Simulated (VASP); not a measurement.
# TcPt (R-3m) in VASP: relaxation of volume and atoms at fixed shape with PBEsol

Aim: the relaxation of volume and atoms at fixed shape of TcPt with PBEsol.

All numbers are computed with VASP 6.6.1; they aren't measurements. Logs are shortened: lines on timing, memory, paths and dates and some standing lists are left out, and cuts for length are marked.

### 1 The cell of the first run

The structure is trigonal, space group R-3m (No. 166). Conventional cell: a = 2.758 Å, b = 2.758 Å, c = 13.689 Å, α = 90.00°, β = 90.00°, γ = 120.00°. Tc (site symmetry -3m) has 6 Tc at 2.76 Å and 6 Pt at 2.78 Å within 3.6 Å. Pt (site symmetry -3m) has 6 Pt at 2.76 Å and 6 Tc at 2.78 Å within 3.6 Å.

### 2 Relaxation of volume and atoms at fixed shape, PBEsol

INCAR reads:

```
SYSTEM = TcPt
ALGO = Normal
EDIFF = 1E-7
EDIFFG = -0.02
ENCUT = 500
GGA = PS
GGA_COMPAT = .False.
IBRION = 2
ISIF = 8
ISMEAR = -1
LASPH = .True.
LCHARG = .False.
LREAL = .False.
LWAVE = .False.
NELM = 120
NELMIN = 4
NSW = 80
PREC = Accurate
SIGMA = 0.1
```

KPOINTS reads:

```
k-points
0
Gamma
  7 7 7
  0 0 0
```

POSCAR reads:

```
TcPt
1.0
    1.3791839400      0.7962722200      4.5628527600
   -1.3791839400      0.7962722200      4.5628527600
    0.0000000000     -1.5925444300      4.5628527600
Tc Pt
1 1
Direct
    0.4999999997      0.4999999997      0.5000000028
    0.0000000000      0.0000000000      0.0000000000
```

Potentials or basis: VASP PAW PBE potentials, release 64 (Tc_pv, Pt).

Started as:

```
$ cat potpaw_PBE.64/Tc_pv/POTCAR potpaw_PBE.64/Pt/POTCAR > POTCAR
$ mpirun -np 1 vasp_std > vasp.out
```

OUTCAR:

```text
SYSTEM = TcPt
   EDIFF = 1E-7
   EDIFFG = -0.02
   ENCUT = 500
   GGA = PS
   IBRION = 2
   ISIF = 8
   ISMEAR = -1
   LASPH = .True.
   LREAL = .False.
   NELM = 120
   NELMIN = 4
   NSW = 80
   PREC = Accurate

 ion  position               nearest neighbor table
   1  0.500  0.500  0.500-   2 2.78   2 2.78   2 2.78   2 2.78   2 2.78   2 2.78
   2  0.000  0.000  0.000-   1 2.78   1 2.78   1 2.78   1 2.78   1 2.78   1 2.78

  LATTYP: Found a trigonal (rhomboedric) cell.
 ALAT       =     4.8327862665
 COS(alpha) =     0.8371157099

  Lattice vectors:

 A1 = (   1.3791839400,   0.7962722200,   4.5628527600)
 A2 = (  -1.3791839400,   0.7962722200,   4.5628527600)
 A3 = (   0.0000000000,  -1.5925444300,   4.5628527600)

Analysis of symmetry for initial positions (statically):
=====================================================================
 Subroutine PRICEL returns:
 Original cell was already a primitive cell.

 Routine SETGRP: Setting up the symmetry group for a
 trigonal (rhombohedral) supercell.

 Subroutine GETGRP returns: Found 12 space group operations
 (whereof 12 operations were pure point group operations)
 out of a pool of 12 trial point group operations.

The static configuration has the point symmetry D_3d.

Analysis of symmetry for dynamics (positions and initial velocities):
=====================================================================
 Subroutine PRICEL returns:
 Original cell was already a primitive cell.

 Routine SETGRP: Setting up the symmetry group for a
 trigonal (rhombohedral) supercell.

 Subroutine GETGRP returns: Found 12 space group operations
 (whereof 12 operations were pure point group operations)
 out of a pool of 12 trial point group operations.

The dynamic configuration has the point symmetry D_3d.

 Subroutine INISYM returns: Found 12 space group operations
 (whereof 12 operations are pure point group operations),
 and found     1 'primitive' translations

----------------------------------------------------------------------------------------

                                     Primitive cell

  volume of cell :      30.0657

  direct lattice vectors                    reciprocal lattice vectors
     1.379183940  0.796272220  4.562852760     0.362533224  0.209308655  0.073053712
    -1.379183940  0.796272220  4.562852760    -0.362533224  0.209308655  0.073053712
     0.000000000 -1.592544430  4.562852760     0.000000000 -0.418617310  0.073053713

  length of vectors
     4.832786267  4.832786267  4.832786264     0.424943874  0.424943874  0.424943875

  position of ions in fractional coordinates (direct lattice)
     0.500000000  0.500000000  0.500000003
     0.000000000  0.000000000  0.000000000

  ion indices of the primitive-cell ions
   primitive index   ion index
                 1           1
                 2           2

----------------------------------------------------------------------------------------

 KPOINTS: k-points

Automatic generation of k-mesh.
 Grid dimensions read from file:
 generate k-points for:    7    7    7

 Generating k-lattice:

  Cartesian coordinates                     Fractional coordinates (reciprocal lattice)
     0.051790461  0.029901236  0.010436245     0.142857143 -0.000000000  0.000000000
    -0.051790461  0.029901236  0.010436245    -0.000000000  0.142857143  0.000000000
     0.000000000 -0.059802473  0.010436245     0.000000000  0.000000000  0.142857143

  Length of vectors
     0.060706268  0.060706268  0.060706268

  Shift w.r.t. Gamma in fractional coordinates (k-lattice)
     0.000000000  0.000000000  0.000000000

 Subroutine IBZKPT returns following result:
 ===========================================

 Found     44 irreducible k-points:

 Following reciprocal coordinates:
            Coordinates               Weight
  0.000000  0.000000  0.000000      1.000000
  0.142857  0.000000  0.000000      6.000000
  0.285714  0.000000  0.000000      6.000000
  0.428571  0.000000  0.000000      6.000000
  0.142857  0.142857  0.000000      6.000000
  0.285714  0.142857  0.000000     12.000000
[... 16 lines left out ...]
  0.285714  0.285714  0.142857      6.000000
  0.428571  0.285714  0.142857     12.000000
 [... further k-points ...]
   k-points           NKPTS =     44   k-points in BZ     NKDIM =     44   number of bands    NBANDS=     15
   number of dos      NEDOS =    301   number of ions     NIONS =      2
   total plane-waves  NPLWV =  46656
   dimension x,y,z NGX =    36 NGY =   36 NGZ =   36
   dimension x,y,z NGXF=    72 NGYF=   72 NGZF=   72
   ions per type =               1   1
   NGX,Y,Z   is equivalent  to a cutoff of  12.38, 12.38, 12.38 a.u.
   NGXF,Y,Z  is equivalent  to a cutoff of  24.77, 24.77, 24.77 a.u.
 SYSTEM =  TcPt
   PREC   = accura    normal or accurate (medium, high low for compatibility)
   ISTART =      0    job   : 0-new  1-cont  2-samecut
   ICHARG =      2    charge: 1-file 2-atom 10-const
   ISPIN  =      1    spin polarized calculation?
   LNONCOLLINEAR =      F non collinear calculations
   LSORBIT =      F    spin-orbit coupling
   LASPH  =      T    aspherical Exc in radial PAW
   ENCUT  =  500.0 eV  36.75 Ry    6.06 a.u.   8.81  8.81  8.81*2*pi/ulx,y,z
   NELM   =    120;   NELMIN=  4; NELMDL= -5     # of ELM steps
   EDIFF  = 0.1E-06   stopping-criterion for ELM
   LREAL  =      F    real-space projection
   EDIFFG = -.2E-01   stopping-criterion for IOM
   NSW    =     80    number of steps for IOM
   IBRION =      2    ionic relax: 0-MD 1-quasi-New 2-CG
   NFREE  =      1    steps in history (QN), initial steepest desc. (CG)
   ISIF   =      8    stress and relaxation
   ISYM   =      2    0-nonsym 1-usesym 2-fastsym
   POTIM  = 0.5000    time-step for ionic-motion
   TEBEG  =    0.0;   TEEND  =   0.0 temperature during run
   PSTRESS=    0.0 pullay stress
   NELECT =      23.0000    total number of electrons
   NUPDOWN=      -1.0000    fix difference up-down
   EMIN   =  10.00;   EMAX   =-10.00  energy-range for DOS
   EFERMI =   0.00;   METHOD = LEGACY
   ISMEAR =    -1;   SIGMA  =   0.10  broadening in eV -4-tet -1-fermi 0-gaus
   EFERMI_NEDOS =   21; number of points for ismear=-14 and -15
   IALGO  =     38    algorithm
   IMIX   =      4    mixing-type and parameters
     AMIX     =   0.40;   BMIX     =  1.00
     AMIX_MAG =   1.60;   BMIX_MAG =  1.00
  volume/ion in A,a.u.               =      15.03       101.45
  Fermi-wavevector in a.u.,A,eV,Ry     =   1.497248  2.829388 30.500865  2.241750
  Thomas-Fermi vector in A             =   2.609160
   LORBIT       =      0    0 simple, 1 ext, 2 COOP (PROOUT), +10 PAW based schemes
   GGA     = PS    functional components
   LHFCALC =     F    Hartree Fock is set to
   AEXX    =    0.0000 exact exchange contribution
   IVDW    =     0    specifies the selected vdW correction
   LEPSILON=     F    determine dielectric tensor
   LRPA    =     F    only Hartree local field effects (RPA)
 conjugate gradient relaxation of ions
 non-spin polarized calculation
  energy-cutoff  :      500.00
  volume of cell :       30.07
 maximum number of plane-waves:       773
   NGX = 17   NGY = 17   NGZ = 17

--------------------------------------- Ionic step        1  -------------------------------------------

 number of electron      23.0000003 magnetization

 Free energy of the ion-electron system (eV)
  ---------------------------------------------------
  ext. energy  EPLUGINS =         0.00000000
  ---------------------------------------------------
  free energy    TOTEN  =       -18.33403333 eV

  energy without entropy =      -18.27191763  energy(sigma->0) =      -18.30297548

------------------------ aborting loop because EDIFF is reached ----------------------------------------

  FORCE on cell =-STRESS in cart. coord.  units (eV):
  Direction    XX          YY          ZZ          XY          YZ          ZX
  --------------------------------------------------------------------------------------
  -------------------------------------------------------------------------------------
  Total       -2.4663008     -2.4663008     -2.2365800      0.0000000     -0.0000000      0.0000000
  in kB     -131.4271729   -131.4271721   -119.1855381      0.0000000     -0.0000001      0.0000000
  external PRESSURE =    -127.3466277 kB  Pullay stress =       0.0000000 kB

 VOLUME and BASIS-vectors are now :
 -----------------------------------------------------------------------------
  energy-cutoff  :      500.00
  volume of cell :       30.07
      direct lattice vectors                 reciprocal lattice vectors
     1.379183940  0.796272220  4.562852760     0.362533224  0.209308655  0.073053712
    -1.379183940  0.796272220  4.562852760    -0.362533224  0.209308655  0.073053712
     0.000000000 -1.592544430  4.562852760     0.000000000 -0.418617310  0.073053713
[... 73 lines left out ...]
 POSITION                                       TOTAL-FORCE (eV/Angst)
 -----------------------------------------------------------------------------------
      0.00000      0.00000      6.74914         0.000000     -0.000000     -0.000000
      0.00000      0.00000      0.00000         0.000000      0.000000      0.000000
 -----------------------------------------------------------------------------------
    total drift:                               -0.000000      0.000005     -0.000013

  FREE ENERGIE OF THE ION-ELECTRON SYSTEM (eV)
  ---------------------------------------------------
  free  energy   TOTEN  =       -18.3881283335 eV

  energy  without entropy=      -18.3314725621  energy(sigma->0) =      -18.35980045

--------------------------------------- Ionic step        4  -------------------------------------------

 number of electron      23.0000001 magnetization

 Free energy of the ion-electron system (eV)
  ---------------------------------------------------
  ext. energy  EPLUGINS =         0.00000000
  ---------------------------------------------------
  free energy    TOTEN  =       -18.38828832 eV

  energy without entropy =      -18.33187507  energy(sigma->0) =      -18.36008170

 E-fermi :  12.5069     XC(G=0): -13.9187

 val. band max:       12.4758736954   @ k =  -0.4286   0.4286   0.1429
 cond. band min:      12.5080340766   @ k =  -0.4286   0.4286   0.0000
 fundamental gap:      0.0321603812
 Fermi energy:        12.5069393600

 k-point     1 :       0.0000    0.0000    0.0000
  band No.  band energies     occupation
      1     -26.6821      2.00000
      2     -25.9656      2.00000
      3     -25.9656      2.00000
      4       2.6252      2.00000
      5       5.6640      2.00000
      6       8.3034      2.00000
      7       8.3034      2.00000
      8       9.3445      2.00000
      9       9.6437      2.00000
     10       9.6437      2.00000
     11      11.9377      1.99328
     12      11.9377      1.99328
     13      12.3766      1.57273
     14      14.2375      0.00000
     15      14.2375      0.00000
[... 397 lines left out ...]
 k-point    24 :       0.4286    0.2857    0.1429
  band No.  band energies     occupation
      1     -26.6168      2.00000
      2     -26.4428      2.00000
      3     -26.1122      2.00000
      4       5.1411      2.00000
      5       6.9711      2.00000
      6       7.3386      2.00000
      7       7.5999      2.00000
      8       9.2782      2.00000
      9       9.4955      2.00000
     10      10.3209      2.00000
     11      10.5770      2.00000
     12      11.8919      1.99574
     13      13.2421      0.00128
     14      13.3793      0.00033
     15      15.9664      0.00000

 [... further k-points ...]
[... 5 lines left out ...]
  --------------------------------------------------------------------------------------
  -------------------------------------------------------------------------------------
  Total       -0.1026652     -0.1026652      0.1266883      0.0000000      0.0000000      0.0000000
  in kB       -5.7166125     -5.7166124      7.0542698      0.0000000      0.0000000      0.0000000
  external PRESSURE =      -1.4596517 kB  Pullay stress =       0.0000000 kB

 VOLUME and BASIS-vectors are now :
 -----------------------------------------------------------------------------
  energy-cutoff  :      500.00
  volume of cell :       28.77
      direct lattice vectors                 reciprocal lattice vectors
     1.359137569  0.784698442  4.496531919     0.367880347  0.212395818  0.074131206
    -1.359137569  0.784698442  4.496531919    -0.367880347  0.212395818  0.074131206
     0.000000000 -1.569396875  4.496531919     0.000000000 -0.424791636  0.074131206

 POSITION                                       TOTAL-FORCE (eV/Angst)
 -----------------------------------------------------------------------------------
      0.00000      0.00000      6.74480        -0.000000     -0.000000     -0.000000
      0.00000      0.00000     13.48960         0.000000      0.000000      0.000000
 -----------------------------------------------------------------------------------
    total drift:                                0.000000      0.000005     -0.000013

  FREE ENERGIE OF THE ION-ELECTRON SYSTEM (eV)
  ---------------------------------------------------
  free  energy   TOTEN  =       -18.3882883213 eV

  energy  without entropy=      -18.3318750711  energy(sigma->0) =      -18.36008170

 reached required accuracy - stopping structural energy minimisation
```

Wall time 2 min (1 thread of Intel Xeon 8481C, shared host); peak memory 0.23 GiB.

Results:

```yaml
Free_energy: -18.3883 eV
Relaxed_volume: 14.39 Å³/atom
Relaxed_cell: a = 4.763 Å, b = 4.763 Å, c = 4.763 Å, α = 33.16°, β = 33.16°, γ = 33.16°
Space_group_after_relaxing_to_0.1_Å: R-3m (No. 166)
Energy_gained_by_relaxing: 27.1 meV/atom
Ionic_steps: 4
Pressure_after_relaxing: -0.1 GPa
Band_gap_on_the_k_mesh: zero (an odd number of electrons rules out a gap without spin polarisation)
```

Step by step:
```csv
step,energy change (eV),largest force (eV/Å),pressure (GPa),volume (Å³)
1,0.0000,0.0000,-12.73,30.07
2,0.5326,0.0000,59.58,25.16
3,-0.0541,0.0000,-0.77,28.83
4,-0.0543,0.0000,-0.15,28.77
```

Final structure:
```xyz
2
Lattice="1.3591 0.7847 4.4965 -1.3591 0.7847 4.4965 0.0000 -1.5694 4.4965" Properties=species:S:1:pos:R:3 pbc="T T T"
Tc    0.0000    0.0000    6.7448
Pt    0.0000    0.0000   13.4896
```

Levels at points of the mesh, in eV from the Fermi level:
```
           k point  band 9  band 10  band 11  band 12  band 13  band 14  band 15
(0.00, 0.00, 0.00)   -2.86    -2.86    -0.57    -0.57    -0.13     1.73     1.73
```

Caveat: the k points lie up to 0.39 Å⁻¹ apart in the final cell, too coarse for converged energies and pressures of a metal; the PAW data sets were made with another functional, which shifts forces and pressure a little; spin-orbit coupling is left out, which moves the levels of the heavy elements.

The gap in the log of VASP goes by the Fermi energy; the results here count the filled bands.